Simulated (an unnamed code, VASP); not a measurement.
**Cross-check of Ga2S3 between VASP and the unnamed code**

Aim: how closely do two programs agree when they are given the same cell, functional and k mesh? The cell is taken from a series of runs on this material, whose earlier steps may have relaxed, scaled, displaced or heated it; both programs get it as it stands.

Calculated with the unnamed code; plane waves, with VASP 6.6.1 beside it; HSE06.

## 1. Set-up

Symmetry: Imm2, No. 44, orthorhombic system. Conventional cell: a = 3.820 Å, b = 11.141 Å, c = 5.346 Å, α = 90.00°, β = 90.00°, γ = 90.00°. Ga has 4 S at 2.20 to 2.35 Å nearest. S has 3 Ga at 2.31 to 2.35 Å nearest. Nearest to S lie 2 Ga at 2.20 Å. Farther neighbours and most contacts between anions are not listed.

Coordinates:

```cif
data_structure
_symmetry_space_group_name_H-M 'P 1'
_symmetry_Int_Tables_number 1
_cell_length_a 6.4672
_cell_length_b 6.4672
_cell_length_c 6.4672
_cell_angle_alpha 145.648
_cell_angle_beta 61.059
_cell_angle_gamma 131.172
_cell_volume 113.75
loop_
_atom_site_label
_atom_site_type_symbol
_atom_site_fract_x
_atom_site_fract_y
_atom_site_fract_z
_atom_site_occupancy
Ga1 Ga 0.16569 0.00470 0.16099 1
Ga2 Ga 0.84371 0.00470 0.83901 1
S3 S 0.91622 0.24837 0.66785 1
S4 S 0.58053 0.24837 0.33215 1
S5 S 0.24386 0.24386 0.00000 1
```

## 2. VASP: single point, HSE06

With cell and atoms fixed, the geometry can't cause a difference; cores, projectors, grids and the points listed under the comparison can.

Lines of VASP's logs that name or quote its potential files are left out.

The run reads the wave functions of an earlier VASP run, which isn't shown here.

File INCAR:

```
SYSTEM = Ga2S3
PREC = Accurate
ENCUT = 400
EDIFF = 1E-06
NELM = 100
ISMEAR = 0
SIGMA = 0.01
LREAL = .FALSE.
ALGO = Normal
LHFCALC = .TRUE.
AEXX = 0.25
GGA = PE
HFSCREEN = 0.208
LASPH = .TRUE.
NBANDS = 28
PRECFOCK = Fast
LORBIT = 11
LWAVE = .FALSE.
LCHARG = .FALSE.
KPAR = 8
ISIF = 2
```

File POSCAR:

```
Ga2S3
1.0
   -1.9097912704      5.5706192800      2.6730524600
    1.9097912704     -5.5706192800      2.6730524600
    1.9097912704      5.5706192800     -2.6730524600
Ga S
2 3
Direct
    0.1656869005      0.0046988814      0.1609880191
    0.8437108623      0.0046988814      0.8390119809
    0.9162175807      0.2483720619      0.6678455188
    0.5805265431      0.2483720619      0.3321544812
    0.2438571234      0.2438571234      0.0000000000
```

File KPOINTS:

```
Automatic mesh
0
Gamma
4 4 4
0 0 0
```

The projector-augmented-wave data sets are Ga_d and S (PBE family, release 64).

The run is started by

```bash
$ mpirun -np 8 vasp_std
```

Numbers of over 12 decimals in the logs are rounded to 6 here.

Output:

```text
[banner, memory and clock lines left out]
running    8 mpi-ranks, on    1 nodes
 distrk:  each k-point on    1 cores,    8 groups
 distr:  one band on    1 cores,    1 groups

 POSCAR found type information on POSCAR GaS
 POSCAR found :  2 types and       5 ions
|                                                                             |
|           W    W    AA    RRRRR   N    N  II  N    N   GGGG   !!!           |
|           W    W   A  A   R    R  NN   N  II  NN   N  G    G  !!!           |
|           W    W  A    A  R    R  N N  N  II  N N  N  G       !!!           |
|           W WW W  AAAAAA  RRRRR   N  N N  II  N  N N  G  GGG   !            |
|           WW  WW  A    A  R   R   N   NN  II  N   NN  G    G                |
|           W    W  A    A  R    R  N    N  II  N    N   GGGG   !!!           |
|                                                                             |
|     For optimal performance we recommend to set                             |
|       NCORE = 2 up to number-of-cores-per-socket                            |
|     NCORE specifies how many cores store one orbital (NPAR=cpu/NCORE).      |
|     This setting can greatly improve the performance of VASP for DFT.       |
|     The default, NCORE=1 might be grossly inefficient on modern             |
|     multi-core architectures or massively parallel machines. Do your        |
|     Unfortunately you need to use the default for GW and RPA                |
|     calculations (for HF NCORE is supported but not extensively tested      |
|     yet).                                                                   |
|                                                                             |

 LDA part: xc-table for (Slater+PW92), standard interpolation
 found WAVECAR, reading the header
 POSCAR, INCAR and KPOINTS ok, starting setup
 FFT: planning ... GRIDC
 FFT: planning ... GRID_SOFT
 FFT: planning ... GRID
 reading WAVECAR
 the WAVECAR file was read successfully
 initial charge from wavefunction
 entering main loop
       N       E                     dE             d eps       ncg     rms          rms(c)
DAV:   1    -0.261030451038E+02   -0.26103E+02   -0.13479E+00  1440   0.246E+01    0.137E+00
DAV:   2    -0.261115492592E+02   -0.85042E-02   -0.21524E-01  1460   0.485E+00    0.158E+00
DAV:   3    -0.261074420545E+02    0.41072E-02   -0.20602E-02  1604   0.158E+00    0.121E+00
DAV:   4    -0.261063544173E+02    0.10876E-02   -0.42851E-03  1360   0.559E-01    0.661E-01
DAV:   5    -0.261060239809E+02    0.33044E-03   -0.47728E-04  1216   0.165E-01    0.368E-01
DAV:   6    -0.261059116803E+02    0.11230E-03   -0.93832E-05  1356   0.715E-02    0.201E-01
DAV:   7    -0.261058724829E+02    0.39197E-04   -0.26592E-05  1228   0.342E-02    0.106E-01
DAV:   8    -0.261058591588E+02    0.13324E-04   -0.90098E-06  1112   0.185E-02    0.568E-02
DAV:   9    -0.261058546560E+02    0.45028E-05   -0.31562E-06  1080   0.114E-02    0.299E-02
DAV:  10    -0.261058531002E+02    0.15558E-05   -0.95463E-07   768   0.689E-03    0.163E-02
DAV:  11    -0.261058525301E+02    0.57007E-06   -0.45481E-07   688   0.519E-03
   1 F= -.26105853E+02 E0= -.26105853E+02  d E =-.107612E-50
```

OUTCAR, selected parts (step 2):

```text
ion  position               nearest neighbor table
   1  0.166  0.005  0.161-   5 2.20   4 2.31   3 2.35   3 2.35
   2  0.844  0.005  0.839-   5 2.20   3 2.31   4 2.35   4 2.35
   3  0.916  0.248  0.668-   2 2.31   1 2.35   1 2.35
   4  0.581  0.248  0.332-   1 2.31   2 2.35   2 2.35
   5  0.244  0.244  0.000-   1 2.20   2 2.20

  LATTYP: Found a body centered orthorhombic cell.
 ALAT       =     3.8195825408
 B/A-ratio  =     1.3996568638
 C/A-ratio  =     2.9168733601

 Subroutine GETGRP returns: Found  4 space group operations
 (whereof  4 operations were pure point group operations)

The static configuration has the point symmetry C_2v.

 Found     18 irreducible k-points:

   k-points           NKPTS =     18   k-points in BZ     NKDIM =     64   number of bands    NBANDS=     28

   dimension x,y,z NGX =    42 NGY =   42 NGZ =   42
   dimension x,y,z NGXF=    84 NGYF=   84 NGZF=   84

   ENCUT  =  400.0 eV  29.40 Ry    5.42 a.u.  10.55 10.55 10.55*2*pi/ulx,y,z

   NELECT =      44.0000    total number of electrons

 k-points in reciprocal lattice and weights: Automatic mesh
   0.00000000  0.00000000  0.00000000       0.016
   0.25000000  0.00000000 -0.00000000       0.062
   0.50000000  0.00000000 -0.00000000       0.031
   0.00000000  0.25000000  0.00000000       0.062
   0.25000000  0.25000000  0.00000000       0.125
   0.50000000  0.25000000  0.00000000       0.125
  -0.25000000  0.25000000  0.00000000       0.062
   0.00000000  0.50000000  0.00000000       0.031
   0.25000000  0.50000000  0.00000000       0.125
[...]
-0.25000000 -0.25000000  0.25000000       0.031
   0.50000000  0.50000000  0.50000000       0.016

  exchange ACFDT corr.  =         0.00000000  see jH, gK, PRB 81, 115126

 average (electrostatic) potential at core
       1 -60.3594       2 -60.3594       3 -84.8235       4 -84.8235       5 -83.7822

 E-fermi :   2.5177

 k-point     1 :       0.0000    0.0000    0.0000
  band No.  band energies     occupation
    ...
     18      -0.8911      2.00000
     19       0.1114      2.00000
     20       1.5376      2.00000
     21       1.5970      2.00000
     22       2.2784      2.00000
     23       4.9212      0.00000
     24       5.7462      0.00000
     25       7.8713      0.00000
     26       8.6997      0.00000
     27       9.3599      0.00000
    ...

 k-point     2 :       0.2500    0.0000   -0.0000
  band No.  band energies     occupation
    ...
     18      -0.2734      2.00000
     19       0.0084      2.00000
     20       0.4582      2.00000
     21       1.2693      2.00000
     22       2.1969      2.00000
     23       5.6428      0.00000
     24       5.7634      0.00000
     25       7.8309      0.00000
     26       8.7574      0.00000
     27       9.0079      0.00000
    ...

 k-point     3 :       0.5000    0.0000   -0.0000
  band No.  band energies     occupation
    ...
     18      -0.2840      2.00000
     19      -0.1596      2.00000
     20       0.5242      2.00000
     21       1.0486      2.00000
     22       2.1719      2.00000
     23       5.3511      0.00000
     24       5.9910      0.00000
     25       7.7826      0.00000
     26       8.5687      0.00000
     27       9.0114      0.00000
    ...

  Total       -2.4891365      0.1402556     -0.2025471      0.0000000      0.0000000      0.0000000
  in kB      -35.0592349      1.9754854     -2.8528548      0.0000000      0.0000000      0.0000000
  external PRESSURE =     -11.9788681 kB  Pullay stress =       0.0000000 kB

  energy-cutoff  :      400.00
  volume of cell :      113.75
      direct lattice vectors                 reciprocal lattice vectors
    -1.909791270  5.570619280  2.673052460     0.000000000  0.089756628  0.187052072
     1.909791270 -5.570619280  2.673052460     0.261808716  0.000000000  0.187052072
     1.909791270  5.570619280 -2.673052460     0.261808716  0.089756628  0.000000000

 POSITION                                       TOTAL-FORCE (eV/Angst)
 -----------------------------------------------------------------------------------
      0.00000      1.79361      0.02512        -0.000000     -0.044292     -0.015075
      0.00000      9.34763      0.02512         0.000000      0.044292     -0.015075
      0.00000      7.44063      1.32782         0.000000     -0.003731      0.002588
      0.00000      3.70061      1.32782         0.000000      0.003731      0.002588
      0.00000      0.00000      1.30369         0.000000     -0.000000      0.024973
 -----------------------------------------------------------------------------------
    total drift:                               -0.000032     -0.000016      0.000138

  FREE ENERGIE OF THE ION-ELECTRON SYSTEM (eV)
  ---------------------------------------------------
  free  energy   TOTEN  =       -26.1058525301 eV

  energy  without entropy=      -26.1058525301  energy(sigma->0) =      -26.10585253

 total charge
# of ion       s       p       d       tot
------------------------------------------
    1        0.782   0.758  10.075  11.616
    2        0.782   0.758  10.075  11.616
    3        1.328   2.414   0.000   3.742
    4        1.328   2.414   0.000   3.742
    5        1.337   2.414   0.000   3.751
--------------------------------------------------
tot          5.558   8.759  20.151  34.468

[... 3 further parts left out ...]
```

The run ends at a pressure of -1.20 GPa, with forces up to 0.047 eV/Å.

[end of part 1 of 2]

[Lines on the potential files, build, host, timing and source positions are cut from VASP's logs without a mark.]

[Logs are printed without paths, hosts, clocks, repeated set-up lines and the standing remarks that a program may print on its own settings, such as how far it seeks lower states.]

[Hosts, paths, dates, database ids (printed as entryN), source tags and the programs' standing remarks are cut or masked in the printed files.]

[VASP runs that did not converge can be left out without a line of their own.]
